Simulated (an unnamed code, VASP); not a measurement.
**AlAs in two plane-wave programs**

Aim: how closely do two programs agree when they are given the same cell, functional and k mesh?

Program: the unnamed code. Level of theory: plane waves, with VASP 6.6.1 beside it; G0W0 gap at PBE. Results are calculated unless marked as measured.

## Step 1: The starting structure

Symmetry: F-43m, No. 216, cubic system. The conventional cell has a = 5.661 Å, b = 5.661 Å, c = 5.661 Å, α = 90.00°, β = 90.00°, γ = 90.00°. Nearest to Al lie 4 As at 2.45 Å. Nearest to As lie 4 Al at 2.45 Å. Farther neighbours are not listed.

## Step 2: VASP: G0W0 gap, PBE

Quasiparticle shifts depend on high empty states and on the cores, so they are the hardest test of two PAW sets.

Lines of VASP's logs that name or quote its potential files are left out.

The run reads the wave functions of an earlier VASP run, which isn't shown here.

The input, INCAR:

```
SYSTEM = AlAs
PREC = Accurate
ENCUT = 300
ISMEAR = 0
SIGMA = 0.01
LREAL = .FALSE.
GGA = PE
NBANDS = 136
ALGO = EVGW0
NELMGW = 1
ENCUTGW = 120
NOMEGA = 48
PRECFOCK = Fast
NBANDSGW = 16
LWAVE = .FALSE.
LCHARG = .FALSE.
```

The input, POSCAR:

```
AlAs
1.0
    0.0000000000      2.8304000000      2.8304000000
    2.8304000000      0.0000000000      2.8304000000
    2.8304000000      2.8304000000      0.0000000000
Al As
1 1
Direct
    0.0000000000      0.0000000000      0.0000000000
    0.2500000000      0.2500000000      0.2500000000
```

The input, KPOINTS:

```
Automatic mesh
0
Gamma
4 4 4
0 0 0
```

PAW data sets: Al_GW and As_GW (PBE family, release 64).

On the command line:

```bash
$ mpirun -np 8 vasp_std
```

Numbers of over 12 decimals in the logs are rounded to 6 here.

Output:

```text
[banner, memory and clock lines left out]
running    8 mpi-ranks, on    1 nodes
 distrk:  each k-point on    8 cores,    1 groups
 distr:  one band on    1 cores,    8 groups

 POSCAR found type information on POSCAR AlAs
 POSCAR found :  2 types and       2 ions
|                                                                             |
|           W    W    AA    RRRRR   N    N  II  N    N   GGGG   !!!           |
|           W    W   A  A   R    R  NN   N  II  NN   N  G    G  !!!           |
|           W    W  A    A  R    R  N N  N  II  N N  N  G       !!!           |
|           W WW W  AAAAAA  RRRRR   N  N N  II  N  N N  G  GGG   !            |
|           WW  WW  A    A  R   R   N   NN  II  N   NN  G    G                |
|           W    W  A    A  R    R  N    N  II  N    N   GGGG   !!!           |
|                                                                             |
|     For optimal performance we recommend to set                             |
|       NCORE = 2 up to number-of-cores-per-socket                            |
|     NCORE specifies how many cores store one orbital (NPAR=cpu/NCORE).      |
|     This setting can greatly improve the performance of VASP for DFT.       |
|     The default, NCORE=1 might be grossly inefficient on modern             |
|     multi-core architectures or massively parallel machines. Do your        |
|     Unfortunately you need to use the default for GW and RPA                |
|     calculations (for HF NCORE is supported but not extensively tested      |
|     yet).                                                                   |
|                                                                             |

|                                                                             |
|           W    W    AA    RRRRR   N    N  II  N    N   GGGG   !!!           |
|           W    W   A  A   R    R  NN   N  II  NN   N  G    G  !!!           |
|           W    W  A    A  R    R  N N  N  II  N N  N  G       !!!           |
|           W WW W  AAAAAA  RRRRR   N  N N  II  N  N N  G  GGG   !            |
|           WW  WW  A    A  R   R   N   NN  II  N   NN  G    G                |
|           W    W  A    A  R    R  N    N  II  N    N   GGGG   !!!           |
|                                                                             |
|     The default for ENCUTGWSOFT is different in this version of VASP.       |
|     please manually set ENCUTGWSOFT =120 in the INCAR file.                 |
|                                                                             |

 LDA part: xc-table for (Slater+PW92), standard interpolation
 found WAVECAR, reading the header
 POSCAR, INCAR and KPOINTS ok, starting setup
 FFT: planning ... GRIDC
 FFT: planning ... GRID_SOFT
 FFT: planning ... GRID
 reading WAVECAR
 the WAVECAR file was read successfully
 initial charge from wavefunction

 The Fermi energy was updated, please check that it is located mid-gap
 values below the HOMO (VB) or above the LUMO (CB) will cause erroneous energies
 E-fermi :   4.1706

 calculate exact exchange contribution
 the WAVEDER file was read successfully
energies w=
    0.000    0.000    0.598    0.000    1.194    0.000    1.784    0.000
    2.369    0.000    2.944    0.000    3.510    0.000    4.066    0.000
    4.612    0.000    5.148    0.000    5.674    0.000    6.191    0.000
    6.701    0.000    7.205    0.000    7.705    0.000    8.202    0.000
    8.698    0.000    9.195    0.000    9.695    0.000   10.202    0.000
   10.716    0.000   11.242    0.000   11.781    0.000   12.339    0.000
   12.918    0.000   13.524    0.000   14.161    0.000   14.835    0.000
   15.553    0.000   16.326    0.000   17.162    0.000   18.075    0.000
   19.080    0.000   20.199    0.000   21.457    0.000   22.887    0.000
   24.533    0.000   26.456    0.000   28.739    0.000   31.499    0.000
   34.910    0.000   39.239    0.000   44.913    0.000   52.674    0.000
   63.913    0.000   81.599    0.000  113.394    0.000  186.982    0.000
 responsefunction array rank=     144
 LDA part: xc-table for (Slater+PW92), standard interpolation

 allocating   6 responsefunctions rank=   144
 shmem allocating  48 responsefunctions rank=   144
 response function shared by NCSHMEM nodes    1
 Doing            6  frequencies on each core in blocks of           48
NQ=   1    0.0000    0.0000    0.0000,
|.........|.........|.........|.........|.........|.........|.........|.........
 performed        102000 updates of chi_q(r,r)
 total number of BLAS operations         15.38 Gflops
NQ=   2    0.2500    0.0000    0.0000,
|.........|.........|.........|.........|.........|.........|.........|.........
 performed        326000 updates of chi_q(r,r)
 total number of BLAS operations         49.54 Gflops
NQ=   3    0.5000    0.0000    0.0000,
|.........|.........|.........|.........|.........|.........|.........|.........
 performed        515000 updates of chi_q(r,r)
 total number of BLAS operations         78.40 Gflops
NQ=   4    0.2500    0.2500    0.0000,
|.........|.........|.........|.........|.........|.........|.........|.........
 performed        739000 updates of chi_q(r,r)
 total number of BLAS operations        110.14 Gflops
NQ=   5    0.5000    0.2500    0.0000,
|.........|.........|.........|.........|.........|.........|.........|.........
 performed       1059000 updates of chi_q(r,r)
 total number of BLAS operations        154.74 Gflops
NQ=   6   -0.2500    0.2500    0.0000,
|.........|.........|.........|.........|.........|.........|.........|.........
 performed       1344000 updates of chi_q(r,r)
 total number of BLAS operations        198.19 Gflops
NQ=   7    0.5000    0.5000    0.0000,
|.........|.........|.........|.........|.........|.........|.........|.........
 performed       1507000 updates of chi_q(r,r)
 total number of BLAS operations        218.94 Gflops
NQ=   8   -0.2500    0.5000    0.2500,
|.........|.........|.........|.........|.........|.........|.........|.........
 performed       1722000 updates of chi_q(r,r)
 total number of BLAS operations        254.69 Gflops
 resolving degeneracies of screened two electron integrals

 calculate QP shifts <psi_nk| G(iteration)W_0 |psi_nk>: iteration 1
 entering main loop
```

From OUTCAR (step 2):

```text
ion  position               nearest neighbor table
   1  0.000  0.000  0.000-   2 2.45   2 2.45   2 2.45   2 2.45
   2  0.250  0.250  0.250-   1 2.45   1 2.45   1 2.45   1 2.45

  LATTYP: Found a face centered cubic cell.
 ALAT       =     5.6608000000

 Subroutine GETGRP returns: Found 24 space group operations
 (whereof 24 operations were pure point group operations)

The static configuration has the point symmetry T_d .

 Found      8 irreducible k-points:

   k-points           NKPTS =      8   k-points in BZ     NKDIM =     64   number of bands    NBANDS=    136

   dimension x,y,z NGX =    24 NGY =   24 NGZ =   24
   dimension x,y,z NGXF=    48 NGYF=   48 NGZF=   48

   ENCUT  =  300.0 eV  22.05 Ry    4.70 a.u.   5.65  5.65  5.65*2*pi/ulx,y,z

   NELECT =       8.0000    total number of electrons

  energy-cutoff  :      300.00
  volume of cell :       45.35
      direct lattice vectors                 reciprocal lattice vectors
     0.000000000  2.830400000  2.830400000    -0.176653477  0.176653477  0.176653477
     2.830400000  0.000000000  2.830400000     0.176653477 -0.176653477  0.176653477
     2.830400000  2.830400000  0.000000000     0.176653477  0.176653477 -0.176653477

 k-points in reciprocal lattice and weights: Automatic mesh
   0.00000000  0.00000000  0.00000000       0.016
   0.25000000  0.00000000  0.00000000       0.125
   0.50000000  0.00000000  0.00000000       0.062
   0.25000000  0.25000000  0.00000000       0.094
   0.50000000  0.25000000  0.00000000       0.375
  -0.25000000  0.25000000  0.00000000       0.188
   0.50000000  0.50000000  0.00000000       0.047
  -0.25000000  0.50000000  0.25000000       0.094

 E-fermi :   4.1706

 QP shifts <psi_nk| G(iteration)W_0 |psi_nk>: iteration 1
 for sc-GW calculations column KS-energies equals QP-energies in previous step
 and V_xc(KS)=  KS-energies - (<T + V_ion + V_H > + <T+V_H+V_ion>^1  + <V_x>^1)
 k-point   1 :       0.0000    0.0000    0.0000
  band No.  KS-energies  QP-energies   sigma(KS)   V_xc(KS)     V^pw_x(r,r')   Z            occupation Imag(sigma)
      1      -8.4033      -8.9298     -11.6933     -10.8925     -17.8856       0.6576       2.0000       1.1388
      2       3.4652       2.8922     -12.0281     -11.2821     -13.2998       0.7681       2.0000       0.0783
      3       3.4652       2.8922     -12.0281     -11.2821     -13.2998       0.7681       2.0000       0.0783
      4       3.4652       2.8922     -12.0281     -11.2821     -13.2998       0.7681       2.0000       0.0783
      5       5.5066       5.9334      -9.3809      -9.9356      -5.5065       0.7696       0.0000      -0.0743
      6       7.7245       7.8999      -8.9121      -9.1446      -4.5572       0.7543       0.0000      -0.1024
      7       7.7245       7.8999      -8.9121      -9.1446      -4.5572       0.7543       0.0000      -0.1024
      8       7.7245       7.8999      -8.9121      -9.1446      -4.5572       0.7543       0.0000      -0.1024
    ...

 k-point   2 :       0.2500    0.0000    0.0000
  band No.  KS-energies  QP-energies   sigma(KS)   V_xc(KS)     V^pw_x(r,r')   Z            occupation Imag(sigma)
      1      -7.8234      -8.3314     -11.8334     -11.0817     -17.8140       0.6757       2.0000       1.0734
      2       0.0684      -0.5576     -11.1084     -10.2527     -13.3363       0.7315       2.0000       0.1331
      3       2.9827       2.3886     -11.8509     -11.0722     -13.2221       0.7630       2.0000       0.0809
      4       2.9827       2.3886     -11.8509     -11.0722     -13.2221       0.7630       2.0000       0.0809
      5       6.0600       6.3241      -9.0068      -9.3509      -5.0378       0.7674       0.0000      -0.0807
      6       8.3505       8.5216      -8.9144      -9.1421      -4.3937       0.7512       0.0000      -0.1168
      7       8.3505       8.5216      -8.9144      -9.1421      -4.3937       0.7512       0.0000      -0.1168
      8       9.9078      10.1424      -9.5113      -9.8267      -4.7294       0.7436       0.0000      -0.1619
    ...

 k-point   3 :       0.5000    0.0000    0.0000
  band No.  KS-energies  QP-energies   sigma(KS)   V_xc(KS)     V^pw_x(r,r')   Z            occupation Imag(sigma)
      1      -6.9748      -7.4273     -12.1813     -11.5232     -17.8453       0.6874       2.0000       0.9470
      2      -2.1253      -2.8112     -10.5908      -9.6121     -13.8885       0.7008       2.0000       0.2744
      3       2.6349       2.0187     -11.8076     -10.9957     -13.3132       0.7590       2.0000       0.0860
      4       2.6349       2.0187     -11.8076     -10.9957     -13.3132       0.7590       2.0000       0.0860
      5       5.5859       5.8213      -8.9406      -9.2461      -5.0937       0.7704       0.0000      -0.0748
      6       8.1192       8.2480      -8.5836      -8.7539      -4.1429       0.7564       0.0000      -0.1116
      7       8.1192       8.2480      -8.5836      -8.7539      -4.1429       0.7564       0.0000      -0.1116
      8      11.2013      11.0860      -7.6859      -7.5320      -2.4563       0.7492       0.0000      -0.2587
    ...

 k-point   4 :       0.2500    0.2500    0.0000
  band No.  KS-energies  QP-energies   sigma(KS)   V_xc(KS)     V^pw_x(r,r')   Z            occupation Imag(sigma)
      1      -7.6231      -8.1212     -11.8744     -11.1462     -17.7864       0.6840       2.0000       1.0520
      2       0.2447      -0.3361     -11.3412     -10.5516     -13.4861       0.7356       2.0000       0.1274
      3       2.1141       1.4757     -11.4919     -10.6466     -13.0894       0.7552       2.0000       0.0879
      4       2.1141       1.4757     -11.4919     -10.6466     -13.0894       0.7552       2.0000       0.0879
      5       6.0224       6.0929      -8.3812      -8.4727      -4.4169       0.7690       0.0000      -0.0833
      6       7.2202       7.3859      -8.7702      -8.9870      -4.6032       0.7642       0.0000      -0.0951
      7      10.2786      10.4867      -9.4580      -9.7405      -4.4457       0.7369       0.0000      -0.1795
      8      10.2786      10.4867      -9.4580      -9.7405      -4.4457       0.7369       0.0000      -0.1795
    ...

[... 4 further parts left out ...]
```

[end of part 1 of 2]

[Lines on the potential files, build, host, timing and source positions are cut from VASP's logs without a mark.]

[Logs are printed without paths, hosts, clocks, repeated set-up lines and the standing remarks that a program may print on its own settings, such as how far it seeks lower states.]

[Hosts, paths, dates, database ids (printed as entryN), source tags and the programs' standing remarks are cut or masked in the printed files.]
